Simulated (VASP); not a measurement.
LiLaO3, 5 atoms in the cell. Symmetry: Pm-3m, No. 221, cubic system. The conventional cell has a = 3.823 Å, b = 3.823 Å, c = 3.823 Å, α = 90.00°, β = 90.00°, γ = 90.00°. La (site symmetry m-3m) has 12 O at 2.70 Å as nearest neighbours. O (site symmetry 4/mmm) is surrounded by 2 Li at 1.91 Å. Li (site symmetry m-3m) has 6 O at 1.91 Å as nearest neighbours. The cell comes from a database or a generator and needn't be the stable form of this composition.

* Program: VASP 6.6.1
* Task: phonons
* Functional: LDA
* Potentials or basis: VASP PAW LDA potentials, release 64 (La, O, Li_sv)
* Cutoff: 600 eV
* k mesh: 8 × 8 × 8
* Occupations: gaussian, width 0.02 eV
* Spin: no spin polarisation
* Ladder: free
* By perturbation theory: yes
* Further INCAR settings: ALGO = Normal; EDIFF = 1e-08; IBRION = 8; NSW = 1

Potentials or basis: VASP PAW LDA potentials, release 64 (La, O, Li_sv).

The run is started by

```console
$ cat potpaw_LDA.64/La/POTCAR potpaw_LDA.64/O/POTCAR potpaw_LDA.64/Li_sv/POTCAR > POTCAR
$ cp INCAR.step1 INCAR
$ mpirun -np 4 vasp_std > vasp.out
$ cp CONTCAR POSCAR
$ cp INCAR.step2 INCAR
$ mpirun -np 4 vasp_std > vasp.out
```

Hardware: 4 MPI ranks on Intel(R) Xeon(R) Platinum 8488C (Sapphire Rapids) (shared host).

Q: Estimate the wall time of this run.

A: Wall time 9 min on 4 MPI ranks on Intel(R) Xeon(R) Platinum 8488C (Sapphire Rapids), on a shared host, peak memory 0.55 GiB a rank. Counts: scf iterations 401, k points 35, ion steps 15.
